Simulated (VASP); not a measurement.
**TiNCl: cell size against the level of theory**

How close do the usual functionals, with and without dispersion, come to the cell of TiNCl? The levels: LDA, PBEsol, r2SCAN, r2SCAN + rVV10, BLYP + D3(BJ), AM05 and optB88-vdW. The start is a cell from a database of measured crystal structures.

Program: VASP 6.6.1. Level of theory: LDA; plane waves and PAW (Ti_sv, N, Cl), in the first sound run; inputs show where later runs differ. Results are calculated unless marked as measured.

Experimental background.

For TiNCl, alpha form, FeOCl-type (pristine microcrystals), “mu-PES Studies on TiNCl and Quasi-two-dimensional Superconductor Na-intercalated TiNCl” (2019, arxiv:1908.10978) gives, by diffraction, Rietveld refinement: lattice constant a 3.9373 ± 0.0001 Å; lattice constant b 3.2554 ± 0.0001 Å; lattice constant c (c, stacking direction) 7.7997 ± 0.0003 Å.

## 1. Starting point

Before any relaxation, the start is as follows. Symmetry: Pmmn, No. 59, orthorhombic system. Conventional cell: a = 3.258 Å, b = 3.937 Å, c = 7.803 Å, α = 90.00°, β = 90.00°, γ = 90.00°. Nearest to Ti lie 4 N at 2.01 Å and 2 Cl at 2.42 Å. N has 4 Ti at 2.01 Å nearest. Nearest to Cl lie 2 Ti at 2.42 Å. Farther neighbours and most contacts between anions are not listed.

## 2. Relaxation with LDA

The start need not lie at this functional's minimum. ISIF = 3 frees volume, shape and positions, and EDIFFG sets the threshold on forces and stress at which the search stops. LDA, the lowest rung, knows the local density alone.

Contents of INCAR:

```
SYSTEM = TiNCl
PREC = Accurate
ENCUT = 560
EDIFF = 1E-06
NELM = 100
ISMEAR = -1
SIGMA = 0.05
LREAL = .FALSE.
ALGO = Normal
GGA = CA
NBANDS = 30
LASPH = .TRUE.
LORBIT = 11
LWAVE = .FALSE.
LCHARG = .FALSE.
KPAR = 4
IBRION = 2
NSW = 60
ISIF = 3
EDIFFG = -0.01
```

Contents of POSCAR:

```
TiNCl
1.0
    3.2580000000      0.0000000000      0.0000000000
    0.0000000000      3.9370000000      0.0000000000
    0.0000000000      0.0000000000      7.8030000000
Ti N Cl
2 2 2
Direct
    0.0000000000      0.5000000000      0.1000000000
    0.5000000000      0.0000000000      0.9000000000
    0.5000000000      0.5000000000      0.9500000000
    0.0000000000      0.0000000000      0.0500000000
    0.5000000000      0.5000000000      0.3300000000
    0.0000000000      0.0000000000      0.6700000000
```

Contents of KPOINTS:

```
Automatic mesh
0
Gamma
7 6 3
0 0 0
```

Potentials, in the order of the species: Ti_sv, N and Cl (PBE family, release 64).

Command:

```sh
mpirun -np 4 vasp_std
```

Output:

```text
[banner, memory and clock lines left out]
running    4 mpi-ranks, on    1 nodes
 distrk:  each k-point on    1 cores,    4 groups
 distr:  one band on    1 cores,    1 groups

 POSCAR found type information on POSCAR TiN Cl
 POSCAR found :  3 types and       6 ions
|                                                                             |
|               ----> ADVICE to this user running VASP <----                  |
|                                                                             |
|     You enforced a specific xc type in the INCAR file but a different       |
|     [... a line on the potential file left out ...]
|     I HOPE YOU KNOW WHAT YOU ARE DOING!                                     |
|                                                                             |

 LDA part: xc-table for (Slater(with rela. corr.)+CA(PZ))
 , standard interpolation
 POSCAR, INCAR and KPOINTS ok, starting setup
 FFT: planning ... GRIDC
 FFT: planning ... GRID_SOFT
 FFT: planning ... GRID
 WAVECAR not read
 entering main loop
       N       E                     dE             d eps       ncg     rms          rms(c)
DAV:   1     0.609729290629E+03    0.60973E+03   -0.24274E+04  1920   0.178E+03
DAV:   2     0.409950906672E+02   -0.56873E+03   -0.54614E+03  1996   0.514E+02
DAV:   3    -0.566401718162E+02   -0.97635E+02   -0.94239E+02  3198   0.179E+02
DAV:   4    -0.634340949391E+02   -0.67939E+01   -0.67804E+01  2860   0.464E+01
DAV:   5    -0.638305951928E+02   -0.39650E+00   -0.39643E+00  2648   0.944E+00    0.289E+01
DAV:   6    -0.516178927903E+02    0.12213E+02   -0.10582E+02  2496   0.795E+01    0.135E+01
DAV:   7    -0.503315018690E+02    0.12864E+01   -0.25534E+01  2534   0.385E+01    0.877E+00
DAV:   8    -0.498873986566E+02    0.44410E+00   -0.41769E+00  2478   0.173E+01    0.297E+00
DAV:   9    -0.498438610963E+02    0.43538E-01   -0.33470E-01  2740   0.434E+00    0.164E+00
DAV:  10    -0.498302670419E+02    0.13594E-01   -0.26243E-01  2526   0.423E+00    0.752E-01
DAV:  11    -0.498247897033E+02    0.54773E-02   -0.28567E-02  2492   0.131E+00    0.142E-01
DAV:  12    -0.498247349795E+02    0.54724E-04   -0.15488E-03  2694   0.326E-01    0.620E-02
DAV:  13    -0.498247548016E+02   -0.19822E-04   -0.18444E-04  2742   0.986E-02    0.253E-02
DAV:  14    -0.498247506640E+02    0.41377E-05   -0.22752E-05  2858   0.377E-02    0.849E-03
DAV:  15    -0.498247506125E+02    0.51409E-07   -0.11291E-05  2546   0.261E-02    0.478E-03
DAV:  16    -0.498247505360E+02    0.76540E-07   -0.74561E-07   972   0.795E-03
   1 F= -.49824751E+02 E0= -.49824663E+02  d E =-.498248E+02
 curvature:   0.00 expect dE= 0.000E+00 dE for cont linesearch  0.000E+00
 trial: gam= 0.00000 g(F)=  0.623E-01 g(S)=  0.224E+00 ort = 0.000E+00 (trialstep = 0.100E+01)
 search vector abs. value=  0.286E+00
 bond charge predicted
       N       E                     dE             d eps       ncg     rms          rms(c)
DAV:   1    -0.512343440676E+02   -0.14096E+01   -0.60817E+01  2470   0.995E+01    0.123E+01
DAV:   2    -0.500595694479E+02    0.11748E+01   -0.81275E+00  2040   0.282E+01    0.466E+00
DAV:   3    -0.497460822771E+02    0.31349E+00   -0.17767E+00  2326   0.773E+00    0.178E+00
DAV:   4    -0.497486021313E+02   -0.25199E-02   -0.55767E-01  2886   0.489E+00    0.136E+00
DAV:   5    -0.497600118140E+02   -0.11410E-01   -0.43004E-02  2378   0.196E+00    0.699E-01
DAV:   6    -0.497842228322E+02   -0.24211E-01   -0.54217E-02  3196   0.992E-01    0.311E-01
DAV:   7    -0.497850033068E+02   -0.78047E-03   -0.51166E-03  2304   0.523E-01    0.153E-01
DAV:   8    -0.497850238031E+02   -0.20496E-04   -0.36193E-04  2748   0.153E-01    0.784E-02
DAV:   9    -0.497850450085E+02   -0.21205E-04   -0.10277E-04  2118   0.882E-02    0.146E-02
DAV:  10    -0.497850431222E+02    0.18863E-05   -0.13277E-05  2846   0.280E-02    0.713E-03
DAV:  11    -0.497850429032E+02    0.21907E-06   -0.89080E-07  1044   0.950E-03
   2 F= -.49785043E+02 E0= -.49784821E+02  d E =0.397076E-01
[... from here on, the cycles between the ionic steps are left out ...]
   3 F= -.49891170E+02 E0= -.49891043E+02  d E =-.664195E-01
   4 F= -.49891171E+02 E0= -.49891043E+02  d E =-.664202E-01
   5 F= -.49892210E+02 E0= -.49892083E+02  d E =-.103936E-02
   6 F= -.49892221E+02 E0= -.49892094E+02  d E =-.105035E-02
   7 F= -.49892956E+02 E0= -.49892834E+02  d E =-.734497E-03
   8 F= -.49893166E+02 E0= -.49893049E+02  d E =-.945342E-03
   9 F= -.49893671E+02 E0= -.49893554E+02  d E =-.504823E-03
  10 F= -.49894592E+02 E0= -.49894474E+02  d E =-.142552E-02
  11 F= -.49893828E+02 E0= -.49893709E+02  d E =-.661075E-03
  12 F= -.49894722E+02 E0= -.49894604E+02  d E =-.155590E-02
  13 F= -.49895120E+02 E0= -.49895001E+02  d E =-.397264E-03
  14 F= -.49896130E+02 E0= -.49896011E+02  d E =-.140729E-02
  15 F= -.49897352E+02 E0= -.49897231E+02  d E =-.262937E-02
  16 F= -.49896489E+02 E0= -.49896365E+02  d E =-.176706E-02
  17 F= -.49897574E+02 E0= -.49897453E+02  d E =-.285150E-02
  18 F= -.49898049E+02 E0= -.49897926E+02  d E =-.474926E-03
  19 F= -.49898383E+02 E0= -.49898259E+02  d E =-.809016E-03
  20 F= -.49898299E+02 E0= -.49898172E+02  d E =-.725079E-03
  21 F= -.49898471E+02 E0= -.49898346E+02  d E =-.897179E-03
  22 F= -.49898712E+02 E0= -.49898583E+02  d E =-.240828E-03
  23 F= -.49898722E+02 E0= -.49898591E+02  d E =-.250680E-03
  24 F= -.49898655E+02 E0= -.49898522E+02  d E =-.183621E-03
  25 F= -.49898720E+02 E0= -.49898589E+02  d E =-.248588E-03
  26 F= -.49898722E+02 E0= -.49898591E+02  d E =-.250678E-03
  27 F= -.49898807E+02 E0= -.49898677E+02  d E =-.854356E-04
  28 F= -.49898852E+02 E0= -.49898722E+02  d E =-.129897E-03
 curvature:  -1.47 expect dE=-0.223E-03 dE for cont linesearch -0.215E-07
 trial: gam= 0.44627 g(F)=  0.147E-03 g(S)=  0.470E-05 ort = 0.248E-05 (trialstep = 0.721E+00)
 search vector abs. value=  0.237E-03
 bond charge predicted
       N       E                     dE             d eps       ncg     rms          rms(c)
DAV:   1    -0.498987243227E+02    0.12736E-03   -0.18962E-02  2444   0.234E+00    0.439E-02
DAV:   2    -0.498989228057E+02   -0.19848E-03   -0.24747E-03  1944   0.351E-01    0.299E-02
DAV:   3    -0.498989197365E+02    0.30692E-05   -0.90187E-05  2426   0.858E-02    0.142E-02
DAV:   4    -0.498989178783E+02    0.18582E-05   -0.86647E-06  2790   0.288E-02    0.727E-03
DAV:   5    -0.498989177436E+02    0.13465E-06   -0.13950E-06  1332   0.943E-03
  29 F= -.49898918E+02 E0= -.49898791E+02  d E =-.661414E-04
 trial-energy change:   -0.000066  1 .order   -0.000065   -0.000110   -0.000020
 step:   0.8772(harm=  0.8772)  dis= 0.00186  next Energy=   -49.898919 (dE=-0.670E-04)
 reached required accuracy - stopping structural energy minimisation
```

The job ended after 3.8 min (4 MPI ranks of AMD EPYC 9R45, shared host; peak memory 0.93 GiB; 15 min of CPU time).

The logs omit lines about the potential files and the build; timing stands in the text.

Parts of OUTCAR (step 2):

```text
ion  position               nearest neighbor table
   1  0.000  0.500  0.100-   3 2.01   3 2.01   4 2.01   4 2.01   5 2.42   5 2.42
   2  0.500  0.000  0.900-   4 2.01   4 2.01   3 2.01   3 2.01   6 2.42   6 2.42
   3  0.500  0.500  0.950-   1 2.01   1 2.01   2 2.01   2 2.01
   4  0.000  0.000  0.050-   2 2.01   2 2.01   1 2.01   1 2.01
   5  0.500  0.500  0.330-   1 2.42   1 2.42
   6  0.000  0.000  0.670-   2 2.42   2 2.42

  LATTYP: Found a simple orthorhombic cell.
 ALAT       =     3.2580000000
 B/A-ratio  =     1.2084100675
 C/A-ratio  =     2.3950276243

 Subroutine GETGRP returns: Found  8 space group operations
 (whereof  4 operations were pure point group operations)

The static configuration has the point symmetry C_2v.
 The point group associated with its full space group is D_2h.

 Found     32 irreducible k-points:

   k-points           NKPTS =     32   k-points in BZ     NKDIM =     32   number of bands    NBANDS=     30

   dimension x,y,z NGX =    28 NGY =   30 NGZ =   60
   dimension x,y,z NGXF=    56 NGYF=   60 NGZF=  120

   ENCUT  =  560.0 eV  41.16 Ry    6.42 a.u.   6.29  7.60 15.06*2*pi/ulx,y,z

   NELECT =      48.0000    total number of electrons

 k-points in reciprocal lattice and weights: Automatic mesh
   0.00000000  0.00000000  0.00000000       0.008
   0.14285714  0.00000000  0.00000000       0.016
   0.28571429  0.00000000  0.00000000       0.016
   0.42857143  0.00000000  0.00000000       0.016
   0.00000000  0.16666667  0.00000000       0.016
   0.14285714  0.16666667  0.00000000       0.032
   0.28571429  0.16666667  0.00000000       0.032
   0.42857143  0.16666667  0.00000000       0.032
   0.00000000  0.33333333  0.00000000       0.016
[...]
0.28571429  0.50000000  0.33333333       0.032
   0.42857143  0.50000000  0.33333333       0.032

 average (electrostatic) potential at core
       1 -76.4824       2 -76.4824       3 -63.5037       4 -63.5037       5 -90.9551
       6 -90.9551

 E-fermi :   4.4019

 k-point     1 :       0.0000    0.0000    0.0000
  band No.  band energies     occupation
    ...
     20       1.8744      2.00000
     21       2.2386      2.00000
     22       2.4382      2.00000
     23       3.3598      2.00000
     24       4.1690      1.98122
     25       4.6348      0.01880
     26       5.9216      0.00000
     27       6.2960      0.00000
     28       6.4256      0.00000
     29       6.5103      0.00000
    ...

 k-point     2 :       0.1429    0.0000    0.0000
  band No.  band energies     occupation
    ...
     20       1.5498      2.00000
     21       1.8769      2.00000
     22       2.5960      2.00000
     23       2.6446      2.00000
     24       3.2993      2.00000
     25       5.4029      0.00000
     26       6.1843      0.00000
     27       6.2616      0.00000
     28       6.5066      0.00000
     29       6.5599      0.00000
    ...

 k-point     3 :       0.2857    0.0000    0.0000
  band No.  band energies     occupation
    ...
     20       1.5668      2.00000
     21       1.8356      2.00000
     22       2.4630      2.00000
     23       2.6665      2.00000
     24       2.6712      2.00000
     25       6.0230      0.00000
     26       6.2096      0.00000
     27       6.3084      0.00000
     28       6.3704      0.00000
     29       6.5246      0.00000
    ...

  Total       -0.0327429     -0.0396120      0.0048406      0.0000000      0.0000000      0.0000000
  in kB       -0.5559809     -0.6726189      0.0821937      0.0000000      0.0000000      0.0000000
  external PRESSURE =      -0.3821354 kB  Pullay stress =       0.0000000 kB

  energy-cutoff  :      560.00
  volume of cell :       94.36
      direct lattice vectors                 reciprocal lattice vectors
     3.209446010  0.000000000  0.000000000     0.311580253  0.000000000  0.000000000
     0.000000000  3.896235675  0.000000000     0.000000000  0.256657986  0.000000000
     0.000000000  0.000000000  7.545583917     0.000000000  0.000000000  0.132527848

 POSITION                                       TOTAL-FORCE (eV/Angst)
 -----------------------------------------------------------------------------------
      0.00000      1.94812      0.75676         0.000000      0.000000      0.003707
      1.60472      0.00000      6.78882         0.000000      0.000000     -0.003707
      1.60472      1.94812      7.15793         0.000000      0.000000      0.003314
      0.00000      0.00000      0.38765         0.000000      0.000000     -0.003314
      1.60472      1.94812      2.56213         0.000000      0.000000      0.000469
      0.00000      0.00000      4.98345         0.000000      0.000000     -0.000469
 -----------------------------------------------------------------------------------
    total drift:                                0.000000     -0.000000     -0.000000

  FREE ENERGIE OF THE ION-ELECTRON SYSTEM (eV)
  ---------------------------------------------------
  free  energy   TOTEN  =       -49.8989177436 eV

  energy  without entropy=      -49.8986647039  energy(sigma->0) =      -49.89879122

 reached required accuracy - stopping structural energy minimisation

 total charge
# of ion       s       p       d       tot
------------------------------------------
    1        2.220   6.277   1.933  10.430
    2        2.220   6.277   1.933  10.430
    3        1.260   2.485   0.000   3.745
    4        1.260   2.485   0.000   3.745
    5        1.589   3.479   0.000   5.068
    6        1.589   3.479   0.000   5.068
--------------------------------------------------
tot         10.139  24.482   3.865  38.487

[... 3 further parts left out ...]
```

CONTCAR:

```
TiNCl
   1.00000000000000
     3.2094460098534681    0.0000000000000000    0.0000000000000000
     0.0000000000000000    3.8962356746820421    0.0000000000000000
     0.0000000000000000    0.0000000000000000    7.5455839173613155
  Ti              N               Cl
     2     2     2
Direct
     0.0000000000000000    0.5000000000000000    0.1002917621262219
     0.5000000000000000    0.0000000000000000    0.8997082378737780
     0.5000000000000000    0.5000000000000000    0.9486249459514007
     0.0000000000000000    0.0000000000000000    0.0513750540485994
     0.5000000000000000    0.5000000000000000    0.3395538806068796
     0.0000000000000000    0.0000000000000000    0.6604461193931199
```

The gap is read on the k-mesh alone, so it is an upper bound where the band edges lie off the mesh. The bonds form layers, held to each other by dispersion, which LDA lacks; its overbinding stands in for it by accident. The PAW data sets were made with PBE, though LDA sets exist; this is a small mismatch. The run keeps the 8 symmetry operations of its start, so it cannot find a distortion of lower symmetry.

The steps of the relaxation (22 of 29):

```csv
step,energy less that of the first step (eV),largest force (eV/Å),pressure (GPa),volume (Å³)
1,0.0000,0.7494,-4.74,100.09
2,0.0397,0.9901,7.04,93.10
4,-0.0664,0.1263,0.12,96.84
5,-0.0675,0.0598,-0.06,96.88
6,-0.0675,0.0708,-0.09,96.88
8,-0.0684,0.0334,-0.28,96.70
9,-0.0689,0.0413,-0.15,96.50
10,-0.0698,0.0651,0.24,95.92
12,-0.0700,0.0805,0.47,95.57
13,-0.0704,0.0747,0.43,95.51
14,-0.0714,0.0574,0.34,95.30
16,-0.0717,0.1481,-0.15,94.07
17,-0.0728,0.0849,0.11,94.62
18,-0.0733,0.0740,0.00,94.61
20,-0.0735,0.0464,-0.35,94.54
21,-0.0737,0.0500,-0.19,94.57
22,-0.0740,0.0196,-0.02,94.42
24,-0.0739,0.0456,0.17,94.28
25,-0.0740,0.0245,0.09,94.36
26,-0.0740,0.0225,0.09,94.37
28,-0.0741,0.0373,-0.01,94.37
29,-0.0742,0.0037,-0.04,94.36
```

```csv
"conventional cell, symmetrised",before,after,change
a (Å),3.258,3.209,-1.5 %
b (Å),3.937,3.896,-1.0 %
c (Å),7.803,7.546,-3.3 %
volume (Å³/atom),16.68,15.73,-5.7 %
```

The atoms that moved most (Å, as changes of fractional coordinates times the final cell):

```csv
atom,dx,dy,dz,length
Cl6,0.000,0.000,-0.072,0.072
Cl5,0.000,0.000,0.072,0.072
N4,0.000,0.000,0.010,0.010
N3,0.000,0.000,-0.010,0.010
```

The relaxed structure:

```
Ti N Cl
1.0
     3.20945    0.00000    0.00000
     0.00000    3.89624    0.00000
     0.00000    0.00000    7.54558
Ti N Cl
2 2 2
Direct
  0.00000 0.50000 0.10029
  0.50000 0.00000 0.89971
  0.50000 0.50000 0.94862
  0.00000 0.00000 0.05138
  0.50000 0.50000 0.33955
  0.00000 0.00000 0.66045
```

This step gave:

```yaml
electrons: 48
bands: 30
irreducible_k_points: 32
symmetry_operations: 8
free_energy_toten: -49.90 eV
energy_at_zero_smearing: -49.90 eV
fermi_energy: 4.402 eV
pressure: -0.03821 GPa
metallic: no
valence_top_at_k: 0, 0, 0
conduction_bottom_at_k: 0, 0, 0
least_direct_gap_at_k: 0, 0, 0
scf_cycles_over_all_ionic_steps: 221
gap_on_the_k_mesh: 0.4658 eV
least_direct_gap_on_the_k_mesh: 0.4658 eV
```

It ends with a largest force of 0.004 eV/Å and a pressure of -0.04 GPa. The volume lies -5.7 % from that of the database's start, which holds the thermal and zero-point expansion of its experiment. LDA is known to overbind. The conventional cell has a = 3.209, b = 3.896 and c = 7.546 Å.

[end of part 1 of 4]

[Lines on the potential files, build, host, timing and source positions are cut from VASP's logs without a mark.]

[Logs are printed without paths, hosts, clocks, repeated set-up lines and the standing remarks that a program may print on its own settings, such as how far it seeks lower states.]

[Hosts, paths, dates, database ids (printed as entryN), source tags and the programs' standing remarks are cut or masked in the printed files.]

[A measured line is paired with the nearest computed mode of its activity, which favours agreement.]

[In band tables of VASP the shares of atoms and orbitals are scaled to a sum of 1 inside the atoms' spheres.]
